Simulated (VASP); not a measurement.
# Al4Ag3 in VASP: reference runs

How does Al4Ag3 come out in PBE? The cell is run as given.

Everything below comes from runs of VASP 6.6.1. Logs are shortened: lines on timing, memory, paths and dates and some standing lists are left out, and cuts for length are marked.

## 1. The undisturbed slab

The cell holds a slab with vacuum, 7 atoms: a = 2.926 Å, b = 2.926 Å, c = 28.283 Å, α = 90.00°, β = 90.00°, γ = 120.00°.

## 2. Single point, PBE (the (0 0 1) slab of AlAg, cut from the database cell, not relaxed)

The input, INCAR:

```
SYSTEM = Al4Ag3
  PREC = Accurate
  ENCUT = 520
  EDIFF = 1E-7
  ISMEAR = -1
  SIGMA = 0.05
  LREAL = .False.
  LASPH = .True.
  NELM = 80
  ALGO = Normal
  ISIF = 2
  LWAVE = .False.
  LCHARG = .False.
  LDIPOL = .True.
  IDIPOL = 3
  DIPOL = 0.5 0.5 0.500
  GGA = PE
  NBANDS = 32
```

The input, KPOINTS:

```
Automatic mesh
0
Gamma
  10 10 1
  0 0 0
```

The input, POSCAR:

```
Al4Ag3
1.0
    2.9263865524      0.0000000000      0.0000000000
   -1.4631932762      2.5343250957      0.0000000000
    0.0000000000      0.0000000000     28.2828132900
Al Ag
4 3
Direct
    0.0000000000      0.0000000000      0.2651787120
    0.0000000000      0.0000000000      0.4217262373
    0.0000000000      0.0000000000      0.5782737627
    0.0000000000      0.0000000000      0.7348212880
    0.6666666700      0.3333333400      0.3434524747
    0.6666666700      0.3333333400      0.5000000000
    0.6666666700      0.3333333400      0.6565475253
```

Potentials or basis: VASP PAW PBE potentials, release 64 (Al, Ag).

Started as:

```console
> cat potpaw_PBE.64/Al/POTCAR potpaw_PBE.64/Ag/POTCAR > POTCAR
> mpirun -np 1 vasp_std > vasp.out
```

OUTCAR:

```text
SYSTEM = Al4Ag3
   PREC = Accurate
   ENCUT = 520
   EDIFF = 1E-7
   ISMEAR = -1
   LREAL = .False.
   LASPH = .True.
   NELM = 80
   ISIF = 2
   GGA = PE

 ion  position               nearest neighbor table
   1  0.000  0.000  0.265-   5 2.78   5 2.78   5 2.78
   2  0.000  0.000  0.422-   5 2.78   6 2.78   5 2.78   5 2.78   6 2.78   6 2.78
   3  0.000  0.000  0.578-   7 2.78   6 2.78   7 2.78   7 2.78   6 2.78   6 2.78
   4  0.000  0.000  0.735-   7 2.78   7 2.78   7 2.78
   5  0.667  0.333  0.343-   2 2.78   1 2.78   2 2.78   2 2.78   1 2.78   1 2.78
   6  0.667  0.333  0.500-   2 2.78   3 2.78   2 2.78   3 2.78   2 2.78   3 2.78
   7  0.667  0.333  0.657-   3 2.78   4 2.78   3 2.78   3 2.78   4 2.78   4 2.78

  LATTYP: Found a hexagonal cell.
 ALAT       =     2.9263865524
 C/A-ratio  =     9.6647564440

  Lattice vectors:

 A1 = (   2.9263865524,   0.0000000000,   0.0000000000)
 A2 = (  -1.4631932762,   2.5343250957,   0.0000000000)
 A3 = (   0.0000000000,   0.0000000000,  28.2828132900)

Analysis of symmetry for initial positions (statically):
=====================================================================
 Subroutine PRICEL returns:
 Original cell was already a primitive cell.

 Routine SETGRP: Setting up the symmetry group for a
 hexagonal supercell.

 Subroutine GETGRP returns: Found 12 space group operations
 (whereof 12 operations were pure point group operations)
 out of a pool of 24 trial point group operations.

The static configuration has the point symmetry D_3h.

Analysis of symmetry for dynamics (positions and initial velocities):
=====================================================================
 Subroutine PRICEL returns:
 Original cell was already a primitive cell.

 Routine SETGRP: Setting up the symmetry group for a
 hexagonal supercell.

 Subroutine GETGRP returns: Found 12 space group operations
 (whereof 12 operations were pure point group operations)
 out of a pool of 24 trial point group operations.

The dynamic configuration has the point symmetry D_3h.

 Subroutine INISYM returns: Found 12 space group operations
 (whereof 12 operations are pure point group operations),
 and found     1 'primitive' translations

----------------------------------------------------------------------------------------

                                     Primitive cell

  volume of cell :     209.7571

  direct lattice vectors                    reciprocal lattice vectors
     2.926386552  0.000000000  0.000000000     0.341718355  0.197291184  0.000000000
    -1.463193276  2.534325096  0.000000000     0.000000000  0.394582369  0.000000000
     0.000000000  0.000000000 28.282813290     0.000000000  0.000000000  0.035357162

  length of vectors
     2.926386552  2.926386552 28.282813290     0.394582369  0.394582369  0.035357162

  position of ions in fractional coordinates (direct lattice)
     0.000000000  0.000000000  0.265178712
     0.000000000  0.000000000  0.421726237
     0.000000000  0.000000000  0.578273763
     0.000000000  0.000000000  0.734821288
     0.666666670  0.333333340  0.343452475
     0.666666670  0.333333340  0.500000000
     0.666666670  0.333333340  0.656547525

  ion indices of the primitive-cell ions
   primitive index   ion index
                 1           1
                 2           2
                 3           3
                 4           4
                 5           5
                 6           6
                 7           7

----------------------------------------------------------------------------------------

 KPOINTS: Automatic mesh

Automatic generation of k-mesh.
 Grid dimensions read from file:
 generate k-points for:   10   10    1

 Generating k-lattice:

  Cartesian coordinates                     Fractional coordinates (reciprocal lattice)
     0.034171836  0.019729118  0.000000000     0.100000000  0.000000000  0.000000000
     0.000000000  0.039458237  0.000000000     0.000000000  0.100000000  0.000000000
     0.000000000  0.000000000  0.035357162     0.000000000  0.000000000  1.000000000

  Length of vectors
     0.039458237  0.039458237  0.035357162

  Shift w.r.t. Gamma in fractional coordinates (k-lattice)
     0.000000000  0.000000000  0.000000000

 Subroutine IBZKPT returns following result:
 ===========================================

 Found     14 irreducible k-points:

 Following reciprocal coordinates:
            Coordinates               Weight
  0.000000  0.000000  0.000000      1.000000
  0.100000  0.000000  0.000000      6.000000
  0.200000  0.000000  0.000000      6.000000
  0.300000  0.000000  0.000000      6.000000
  0.400000  0.000000  0.000000      6.000000
  0.500000  0.000000  0.000000      3.000000
  0.100000  0.100000  0.000000      6.000000
  0.200000  0.100000  0.000000     12.000000
  0.300000  0.100000  0.000000     12.000000
  0.400000  0.100000  0.000000     12.000000
  0.200000  0.200000  0.000000      6.000000
  0.300000  0.200000  0.000000     12.000000
  0.400000  0.200000  0.000000      6.000000
  0.300000  0.300000  0.000000      6.000000
   k-points           NKPTS =     14   k-points in BZ     NKDIM =     14   number of bands    NBANDS=     32
   number of dos      NEDOS =    301   number of ions     NIONS =      7
   total plane-waves  NPLWV = 120960
   dimension x,y,z NGX =    24 NGY =   24 NGZ =  210
   dimension x,y,z NGXF=    48 NGYF=   48 NGZF=  420
   ions per type =               4   3
   NGX,Y,Z   is equivalent  to a cutoff of  13.63, 13.63, 12.34 a.u.
   NGXF,Y,Z  is equivalent  to a cutoff of  27.27, 27.27, 24.69 a.u.
 SYSTEM =  Al4Ag3
   PREC   = accura    normal or accurate (medium, high low for compatibility)
   ISTART =      0    job   : 0-new  1-cont  2-samecut
   ICHARG =      2    charge: 1-file 2-atom 10-const
   ISPIN  =      1    spin polarized calculation?
   LNONCOLLINEAR =      F non collinear calculations
   LSORBIT =      F    spin-orbit coupling
   LASPH  =      T    aspherical Exc in radial PAW
   ENCUT  =  520.0 eV  38.22 Ry    6.18 a.u.   5.44  5.44 52.59*2*pi/ulx,y,z
   NELM   =     80;   NELMIN=  2; NELMDL= -5     # of ELM steps
   EDIFF  = 0.1E-06   stopping-criterion for ELM
   LREAL  =      F    real-space projection
   EDIFFG = 0.1E-05   stopping-criterion for IOM
   NSW    =      0    number of steps for IOM
   IBRION =     -1    ionic relax: 0-MD 1-quasi-New 2-CG
   NFREE  =      0    steps in history (QN), initial steepest desc. (CG)
   ISIF   =      2    stress and relaxation
   ISYM   =      2    0-nonsym 1-usesym 2-fastsym
   POTIM  = 0.5000    time-step for ionic-motion
   TEBEG  =    0.0;   TEEND  =   0.0 temperature during run
   PSTRESS=    0.0 pullay stress
   NELECT =      45.0000    total number of electrons
   NUPDOWN=      -1.0000    fix difference up-down
   EMIN   =  10.00;   EMAX   =-10.00  energy-range for DOS
   EFERMI =   0.00;   METHOD = LEGACY
   ISMEAR =    -1;   SIGMA  =   0.05  broadening in eV -4-tet -1-fermi 0-gaus
   EFERMI_NEDOS =   21; number of points for ismear=-14 and -15
   IALGO  =     38    algorithm
   IMIX   =      4    mixing-type and parameters
     AMIX     =   0.40;   BMIX     =  1.00
     AMIX_MAG =   1.60;   BMIX_MAG =  1.00
  volume/ion in A,a.u.               =      29.97       202.22
  Fermi-wavevector in a.u.,A,eV,Ry     =   0.980032  1.851991 13.067881  0.960462
  Thomas-Fermi vector in A             =   2.110931
   LORBIT       =      0    0 simple, 1 ext, 2 COOP (PROOUT), +10 PAW based schemes
   GGA     = PE    functional components
   LHFCALC =     F    Hartree Fock is set to
   AEXX    =    0.0000 exact exchange contribution
   IVDW    =     0    specifies the selected vdW correction
   LEPSILON=     F    determine dielectric tensor
   LRPA    =     F    only Hartree local field effects (RPA)
 non-spin polarized calculation
  energy-cutoff  :      520.00
  volume of cell :      209.76
 maximum number of plane-waves:      5739
 NGX is ok and might be reduce to    24
   NGX = 11   NGY = 11   NGZ =105

 dipolmoment           0.000000      0.000000      0.000000 electrons x Angstroem

 number of electron      45.0000006 magnetization

 dipolmoment           0.000000      0.000000     -0.000000 electrons x Angstroem

 Free energy of the ion-electron system (eV)
  ---------------------------------------------------
  ext. energy  EPLUGINS =         0.00000000
  ---------------------------------------------------
  free energy    TOTEN  =       -22.44859267 eV

  energy without entropy =      -22.40645509  energy(sigma->0) =      -22.42752388

 E-fermi :   2.9015     XC(G=0):  -6.7957

 val. band max:        2.8751620387   @ k =   0.3000   0.3000   0.0000
 cond. band min:       2.9059453285   @ k =   0.3000   0.1000   0.0000
 fundamental gap:      0.0307832898
 Fermi energy:         2.9014669808

 k-point     1 :       0.0000    0.0000    0.0000
  band No.  band energies     occupation
      1      -7.2063      2.00000
      2      -6.7512      2.00000
      3      -6.0022      2.00000
      4      -5.6450      2.00000
      5      -4.1987      2.00000
      6      -3.8838      2.00000
[... 24 lines left out ...]
     31      11.2405      0.00000
     32      12.3303      0.00000

 k-point     2 :       0.1000    0.0000    0.0000
  band No.  band energies     occupation
      1      -6.9740      2.00000
      2      -6.5264      2.00000
      3      -5.7841      2.00000
      4      -5.4694      2.00000
      5      -3.9937      2.00000
      6      -3.7196      2.00000
[... 24 lines left out ...]
     31      11.3295      0.00000
     32      11.4544      0.00000
[... 383 lines left out ...]
     31       5.8248      0.00000
     32       6.5442      0.00000

 k-point    14 :       0.3000    0.3000    0.0000
  band No.  band energies     occupation
      1      -3.6047      2.00000
      2      -3.4414      2.00000
      3      -3.2720      2.00000
      4      -3.0619      2.00000
      5      -3.0574      2.00000
      6      -2.9702      2.00000
[... 24 lines left out ...]
     31       6.6654      0.00000
     32       6.8565      0.00000

------------------------ aborting loop because EDIFF is reached ----------------------------------------

 vacuum level on the upper side and lower side of the slab       (xc-potential included)        -0.097        -0.097

  FORCE on cell =-STRESS in cart. coord.  units (eV):
  Direction    XX          YY          ZZ          XY          YZ          ZX
  --------------------------------------------------------------------------------------
  -------------------------------------------------------------------------------------
  Total       -0.3960203     -0.3960203      3.2331884      0.0000000      0.0000000      0.0000000
  in kB       -3.0249024     -3.0249024     24.6959064      0.0000000      0.0000000      0.0000000
  external PRESSURE =       6.2153672 kB  Pullay stress =       0.0000000 kB

 VOLUME and BASIS-vectors are now :
 -----------------------------------------------------------------------------
  energy-cutoff  :      520.00
  volume of cell :      209.76
      direct lattice vectors                 reciprocal lattice vectors
     2.926386552  0.000000000  0.000000000     0.341718355  0.197291184  0.000000000
    -1.463193276  2.534325096  0.000000000     0.000000000  0.394582369  0.000000000
     0.000000000  0.000000000 28.282813290     0.000000000  0.000000000  0.035357162

 POSITION                                       TOTAL-FORCE (eV/Angst)
 -----------------------------------------------------------------------------------
      0.00000      0.00000      7.50000         0.000000      0.000000     -0.474841
      0.00000      0.00000     11.92760         0.000000     -0.000000      0.061802
      0.00000      0.00000     16.35521         0.000000     -0.000000     -0.061802
      0.00000      0.00000     20.78281         0.000000      0.000000      0.474841
      1.46319      0.84478      9.71380        -0.000000      0.000000      0.313384
      1.46319      0.84478     14.14141         0.000000     -0.000000      0.000000
      1.46319      0.84478     18.56901        -0.000000     -0.000000     -0.313384
 -----------------------------------------------------------------------------------
    total drift:                                0.000000     -0.000014     -0.000000

  FREE ENERGIE OF THE ION-ELECTRON SYSTEM (eV)
  ---------------------------------------------------
  free  energy   TOTEN  =       -22.4485926730 eV

  energy  without entropy=      -22.4064550882  energy(sigma->0) =      -22.42752388

 vacuum level on the upper side and lower side of the slab         7.152         7.152
```

Run time: 2.6 min. Hardware: 1 thread of Intel Xeon Platinum 8488C (Sapphire Rapids), shared host; peak memory 0.36 GiB.

What came out:

```
Free energy            : -22.4486 eV
Largest force          : 0.475 eV/Å
Band gap on the k mesh : none (metal or under the smearing width)
```

Forces on the atoms (eV/Å):
```
Al   0.000  0.000 -0.475
Al   0.000  0.000  0.062
Al   0.000  0.000 -0.062
Al   0.000  0.000  0.475
Ag   0.000  0.000  0.313
Ag   0.000  0.000  0.000
Ag   0.000  0.000 -0.313
```
